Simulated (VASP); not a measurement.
Cs11Br8O2 (a cell with a defect), 21 atoms in the cell. The cell holds a defect, 21 atoms: a = 9.858 Å, b = 9.858 Å, c = 9.858 Å, α = 88.58°, β = 88.58°, γ = 88.58°. 

* Program: VASP 6.6.1
* Task: single point
* Functional: PBE
* Potentials or basis: VASP PAW PBE potentials, release 64 (Cs_sv, Br, O)
* Cutoff: 520 eV
* k mesh: 1 × 1 × 1
* Occupations: fermi-dirac, width 0.05 eV
* Spin: no spin polarisation
* Dipole correction: no
* Charge: -1
* Further INCAR settings: LREAL = Auto; ALGO = Normal; EDIFF = 1e-06; NBANDS = 100; NELECT = 168.0

Potentials or basis: VASP PAW PBE potentials, release 64 (Cs_sv, Br, O).

Launch:

```sh
$ cat potpaw_PBE.64/Cs_sv/POTCAR potpaw_PBE.64/Br/POTCAR potpaw_PBE.64/O/POTCAR > POTCAR
$ mpirun -np 1 vasp_gam > vasp.out
```

Hardware: 1 thread of AMD EPYC 9R14 (Zen 4), with other jobs on the host.

Q: Estimate the wall time of this run.

A: Wall time 2.4 min on 1 thread of AMD EPYC 9R14 (Zen 4), on a shared host, peak memory 0.87 GiB. Counts: scf iterations 19, k points 1.
